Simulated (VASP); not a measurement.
# MoRu (P-6m2) in VASP: single point with r2SCAN

Aim: the single point of MoRu with r2SCAN.

Program: VASP 6.6.1. These are calculated values, not measurements. Logs are shortened: lines on timing, memory, paths and dates and some standing lists are left out, and cuts for length are marked.

**1. The cell of the first run**

It takes space group P-6m2 (No. 187, hexagonal). Conventional cell: a = 2.777 Å, b = 2.777 Å, c = 4.464 Å, α = 90.00°, β = 90.00°, γ = 120.00°. Mo (site symmetry -6m2) has 6 Ru at 2.75 Å and 6 Mo at 2.78 Å within 3.6 Å. Ru (site symmetry -6m2) has 6 Mo at 2.75 Å and 6 Ru at 2.78 Å within 3.6 Å.

**2. Single point, r2SCAN**

Contents of POSCAR:

```
MoRu
1.0
    2.7774147960      0.0000000000      0.0000000000
   -1.3887073980      2.4053117702      0.0000000000
    0.0000000000      0.0000000000      4.4637070000
Mo Ru
1 1
Direct
    0.6666666700      0.3333333300      0.0000000000
    0.3333333300      0.6666666700      0.5000000000
```

Contents of INCAR.step1:

```
PREC = Accurate
ENCUT = 550
ISMEAR = 0
SIGMA = 0.1
LREAL = False
LASPH = True
NELM = 120
NBANDS = 21
GGA = PE
ALGO = Normal
EDIFF = 1E-5
LWAVE = True
LCHARG = False
GGA_COMPAT = False
```

Contents of INCAR.step2:

```
PREC = Accurate
ENCUT = 550
EDIFF = 1E-6
ISMEAR = 0
SIGMA = 0.1
LREAL = False
LASPH = True
NELM = 120
ALGO = Normal
ISIF = 2
LWAVE = False
LCHARG = False
METAGGA = R2SCAN
LMIXTAU = True
NBANDS = 21
ISTART = 1
GGA_COMPAT = False
```

Contents of KPOINTS:

```
Automatic mesh
0
Gamma
  9 9 4
```

Potentials or basis: VASP PAW PBE potentials, release 64 (Mo_sv, Ru_pv).

Run with:

```bash
> cat potpaw_PBE.64/Mo_sv/POTCAR potpaw_PBE.64/Ru_pv/POTCAR > POTCAR
> cp INCAR.step1 INCAR
> mpirun -np 1 vasp_std > vasp.out
> cp INCAR.step2 INCAR
> mpirun -np 1 vasp_std > vasp.out
```

OUTCAR:

```text
PREC = Accurate
   ENCUT = 550
   EDIFF = 1E-6
   ISMEAR = 0
   LREAL = False
   LASPH = True
   NELM = 120
   ISIF = 2
   METAGGA = R2SCAN
   ISTART = 1

 ion  position               nearest neighbor table
   1  0.667  0.333  0.000-   2 2.75   2 2.75   2 2.75   2 2.75   2 2.75   2 2.75
   2  0.333  0.667  0.500-   1 2.75   1 2.75   1 2.75   1 2.75   1 2.75   1 2.75

  LATTYP: Found a hexagonal cell.
 ALAT       =     2.7774147960
 C/A-ratio  =     1.6071445311

  Lattice vectors:

 A1 = (   2.7774147960,   0.0000000000,   0.0000000000)
 A2 = (  -1.3887073980,   2.4053117702,   0.0000000000)
 A3 = (   0.0000000000,   0.0000000000,   4.4637070000)

Analysis of symmetry for initial positions (statically):
=====================================================================
 Subroutine PRICEL returns:
 Original cell was already a primitive cell.

 Routine SETGRP: Setting up the symmetry group for a
 hexagonal supercell.

 Subroutine GETGRP returns: Found 12 space group operations
 (whereof 12 operations were pure point group operations)
 out of a pool of 24 trial point group operations.

The static configuration has the point symmetry D_3h.

Analysis of symmetry for dynamics (positions and initial velocities):
=====================================================================
 Subroutine PRICEL returns:
 Original cell was already a primitive cell.

 Routine SETGRP: Setting up the symmetry group for a
 hexagonal supercell.

 Subroutine GETGRP returns: Found 12 space group operations
 (whereof 12 operations were pure point group operations)
 out of a pool of 24 trial point group operations.

The dynamic configuration has the point symmetry D_3h.

 Subroutine INISYM returns: Found 12 space group operations
 (whereof 12 operations are pure point group operations),
 and found     1 'primitive' translations

----------------------------------------------------------------------------------------

                                     Primitive cell

  volume of cell :      29.8200

  direct lattice vectors                    reciprocal lattice vectors
     2.777414796  0.000000000  0.000000000     0.360047049  0.207873260  0.000000000
    -1.388707398  2.405311770  0.000000000     0.000000000  0.415746521  0.000000000
     0.000000000  0.000000000  4.463707000     0.000000000  0.000000000  0.224029041

  length of vectors
     2.777414796  2.777414796  4.463707000     0.415746521  0.415746521  0.224029041

  position of ions in fractional coordinates (direct lattice)
     0.666666670  0.333333330  0.000000000
     0.333333330  0.666666670  0.500000000

  ion indices of the primitive-cell ions
   primitive index   ion index
                 1           1
                 2           2

----------------------------------------------------------------------------------------

 KPOINTS: Automatic mesh

Automatic generation of k-mesh.
 Grid dimensions read from file:
 generate k-points for:    9    9    4

 Generating k-lattice:

  Cartesian coordinates                     Fractional coordinates (reciprocal lattice)
     0.040005228  0.023097029  0.000000000     0.111111111  0.000000000  0.000000000
     0.000000000  0.046194058  0.000000000     0.000000000  0.111111111  0.000000000
     0.000000000  0.000000000  0.056007260     0.000000000  0.000000000  0.250000000

  Length of vectors
     0.046194058  0.046194058  0.056007260

  Shift w.r.t. Gamma in fractional coordinates (k-lattice)
     0.000000000  0.000000000  0.000000000

 Subroutine IBZKPT returns following result:
 ===========================================

 Found     36 irreducible k-points:

 Following reciprocal coordinates:
            Coordinates               Weight
  0.000000  0.000000  0.000000      1.000000
  0.111111 -0.000000  0.000000      6.000000
  0.222222 -0.000000  0.000000      6.000000
  0.333333  0.000000  0.000000      6.000000
  0.444444 -0.000000  0.000000      6.000000
  0.111111  0.111111  0.000000      6.000000
[... 16 lines left out ...]
  0.333333  0.222222  0.250000     24.000000
  0.333333  0.333333  0.250000      4.000000
 [... further k-points ...]
   k-points           NKPTS =     36   k-points in BZ     NKDIM =     36   number of bands    NBANDS=     21
   number of dos      NEDOS =    301   number of ions     NIONS =      2
   total plane-waves  NPLWV =  20736
   dimension x,y,z NGX =    24 NGY =   24 NGZ =   36
   dimension x,y,z NGXF=    48 NGYF=   48 NGZF=   72
   ions per type =               1   1
   NGX,Y,Z   is equivalent  to a cutoff of  14.37, 14.37, 13.41 a.u.
   NGXF,Y,Z  is equivalent  to a cutoff of  28.73, 28.73, 26.82 a.u.
 SYSTEM =  unknown system
   PREC   = accura    normal or accurate (medium, high low for compatibility)
   ISTART =      1    job   : 0-new  1-cont  2-samecut
   ICHARG =      0    charge: 1-file 2-atom 10-const
   ISPIN  =      1    spin polarized calculation?
   LNONCOLLINEAR =      F non collinear calculations
   LSORBIT =      F    spin-orbit coupling
   LASPH  =      T    aspherical Exc in radial PAW
   ENCUT  =  550.0 eV  40.42 Ry    6.36 a.u.   5.31  5.31  8.54*2*pi/ulx,y,z
   NELM   =    120;   NELMIN=  2; NELMDL=  0     # of ELM steps
   EDIFF  = 0.1E-05   stopping-criterion for ELM
   LREAL  =      F    real-space projection
   EDIFFG = 0.1E-04   stopping-criterion for IOM
   NSW    =      0    number of steps for IOM
   IBRION =     -1    ionic relax: 0-MD 1-quasi-New 2-CG
   NFREE  =      0    steps in history (QN), initial steepest desc. (CG)
   ISIF   =      2    stress and relaxation
   ISYM   =      2    0-nonsym 1-usesym 2-fastsym
   POTIM  = 0.5000    time-step for ionic-motion
   TEBEG  =    0.0;   TEEND  =   0.0 temperature during run
   PSTRESS=    0.0 pullay stress
   NELECT =      28.0000    total number of electrons
   NUPDOWN=      -1.0000    fix difference up-down
   EMIN   =  10.00;   EMAX   =-10.00  energy-range for DOS
   EFERMI =   0.00;   METHOD = LEGACY
   ISMEAR =     0;   SIGMA  =   0.10  broadening in eV -4-tet -1-fermi 0-gaus
   EFERMI_NEDOS =   21; number of points for ismear=-14 and -15
   IALGO  =     38    algorithm
   IMIX   =      4    mixing-type and parameters
     AMIX     =   0.40;   BMIX     =  1.00
     AMIX_MAG =   1.60;   BMIX_MAG =  1.00
  volume/ion in A,a.u.               =      14.91       100.62
  Fermi-wavevector in a.u.,A,eV,Ry     =   1.603091  3.029403 34.965633  2.569902
  Thomas-Fermi vector in A             =   2.699809
   LORBIT       =      0    0 simple, 1 ext, 2 COOP (PROOUT), +10 PAW based schemes
   METAGGA = R2SCAN    functional components
   LHFCALC =     F    Hartree Fock is set to
   AEXX    =    0.0000 exact exchange contribution
   IVDW    =     0    specifies the selected vdW correction
   LEPSILON=     F    determine dielectric tensor
   LRPA    =     F    only Hartree local field effects (RPA)
 non-spin polarized calculation
 Gauss-broadening in eV      SIGMA  =   0.10
  energy-cutoff  :      550.00
  volume of cell :       29.82
 maximum number of plane-waves:       890
 NGX is ok and might be reduce to    24
   NGX = 11   NGY = 11   NGZ = 17

 number of electron      27.9999998 magnetization

 Free energy of the ion-electron system (eV)
  ---------------------------------------------------
  ext. energy  EPLUGINS =         0.00000000
  ---------------------------------------------------
  free energy    TOTEN  =       -51.31716033 eV

  energy without entropy =      -51.30684705  energy(sigma->0) =      -51.31200369

 E-fermi :  11.9969     XC(G=0): -14.8359

 val. band max:       11.9834873579   @ k =   0.1111  -0.0000   0.0000
 cond. band min:      12.0071372194   @ k =   0.3333   0.3333   0.5000
 fundamental gap:      0.0236498615
 Fermi energy:        11.9968537897

 k-point     1 :       0.0000    0.0000    0.0000
  band No.  band energies     occupation
      1     -50.7883      2.00000
      2     -31.9679      2.00000
      3     -31.6549      2.00000
      4     -31.6549      2.00000
      5     -24.1450      2.00000
      6     -23.4324      2.00000
[... 13 lines left out ...]
     20      20.9252      0.00000
     21      23.1300      0.00000

 k-point     2 :       0.1111   -0.0000    0.0000
  band No.  band energies     occupation
      1     -50.7648      2.00000
      2     -31.9535      2.00000
      3     -31.7293      2.00000
      4     -31.6725      2.00000
      5     -24.1297      2.00000
      6     -23.5880      2.00000
[... 13 lines left out ...]
     20      20.9251      0.00000
     21      23.0566      0.00000

 k-point     3 :       0.2222   -0.0000    0.0000
  band No.  band energies     occupation
      1     -50.7048      2.00000
      2     -31.9170      2.00000
      3     -31.9150      2.00000
      4     -31.7169      2.00000
      5     -24.0904      2.00000
      6     -23.9716      2.00000
[... 13 lines left out ...]
     20      20.9251      0.00000
     21      22.7758      0.00000

 k-point     4 :       0.3333    0.0000    0.0000
  band No.  band energies     occupation
      1     -50.6358      2.00000
      2     -32.1219      2.00000
      3     -31.8753      2.00000
      4     -31.7671      2.00000
      5     -24.3910      2.00000
      6     -24.0452      2.00000
[... 13 lines left out ...]
     20      22.1319      0.00000
     21      22.3708      0.00000

 k-point     5 :       0.4444   -0.0000    0.0000
  band No.  band energies     occupation
      1     -50.5902      2.00000
      2     -32.2546      2.00000
      3     -31.8480      2.00000
      4     -31.7996      2.00000
      5     -24.6562      2.00000
      6     -24.0152      2.00000
[... 13 lines left out ...]
     20      20.9261      0.00000
     21      23.3576      0.00000
[... 382 lines left out ...]
     20      20.9255      0.00000
     21      23.4161      0.00000

 k-point    22 :       0.2222    0.2222    0.2500
  band No.  band energies     occupation
      1     -50.6053      2.00000
      2     -32.1364      2.00000
      3     -31.8723      2.00000
      4     -31.8573      2.00000
      5     -24.4011      2.00000
      6     -24.0222      2.00000
[... 13 lines left out ...]
     20      20.9252      0.00000
     21      24.5495      0.00000

 k-point    23 :       0.3333    0.2222    0.2500
  band No.  band energies     occupation
      1     -50.5701      2.00000
      2     -32.1834      2.00000
      3     -31.9539      2.00000
      4     -31.8410      2.00000
      5     -24.4940      2.00000
      6     -24.0350      2.00000
[... 13 lines left out ...]
     20      20.9261      0.00000
     21      23.3295      0.00000

 k-point    24 :       0.3333    0.3333    0.2500
  band No.  band energies     occupation
      1     -50.5579      2.00000
      2     -32.0964      2.00000
      3     -32.0870      2.00000
      4     -31.8351      2.00000
      5     -24.3119      2.00000
      6     -24.3118      2.00000
[... 13 lines left out ...]
     20      20.9301      0.00000
     21      21.2753      0.00000

 [... further k-points ...]
[... 5 lines left out ...]
  --------------------------------------------------------------------------------------
  -------------------------------------------------------------------------------------
  Total       -1.2301046     -1.2301046     -1.3470783      0.0000000      0.0000000     -0.0000000
  in kB      -66.0913826    -66.0913826    -72.3761718      0.0000000      0.0000000     -0.0000000
  external PRESSURE =     -68.1863124 kB  Pullay stress =       0.0000000 kB

 VOLUME and BASIS-vectors are now :
 -----------------------------------------------------------------------------
  energy-cutoff  :      550.00
  volume of cell :       29.82
      direct lattice vectors                 reciprocal lattice vectors
     2.777414796  0.000000000  0.000000000     0.360047049  0.207873260  0.000000000
    -1.388707398  2.405311770  0.000000000     0.000000000  0.415746521  0.000000000
     0.000000000  0.000000000  4.463707000     0.000000000  0.000000000  0.224029041

 POSITION                                       TOTAL-FORCE (eV/Angst)
 -----------------------------------------------------------------------------------
      1.38871      0.80177      0.00000        -0.000000      0.000000      0.000000
     -0.00000      1.60354      2.23185         0.000000     -0.000000      0.000000
 -----------------------------------------------------------------------------------
    total drift:                               -0.000010      0.000006      0.000000

  FREE ENERGIE OF THE ION-ELECTRON SYSTEM (eV)
  ---------------------------------------------------
  free  energy   TOTEN  =       -51.3171603281 eV

  energy  without entropy=      -51.3068470542  energy(sigma->0) =      -51.31200369
```

It took 1.7 min on 1 thread of Intel Xeon (Emerald Rapids), shared host; peak memory 0.17 GiB.

Results:

```
Free energy            : -51.3172 eV
Pressure               : -6.8 GPa
Band gap on the k mesh : zero (bands 14 and 15 overlap by 2.74 eV)
```

Stress tensor (GPa, compression positive):
```
-6.61  0.00  0.00
 0.00 -6.61  0.00
 0.00  0.00 -7.24
```

Caveat: the cell stands under tension; the PAW data sets were made with another functional, which shifts forces and pressure a little.

The gap in the log of VASP goes by the Fermi energy; the results here count the filled bands.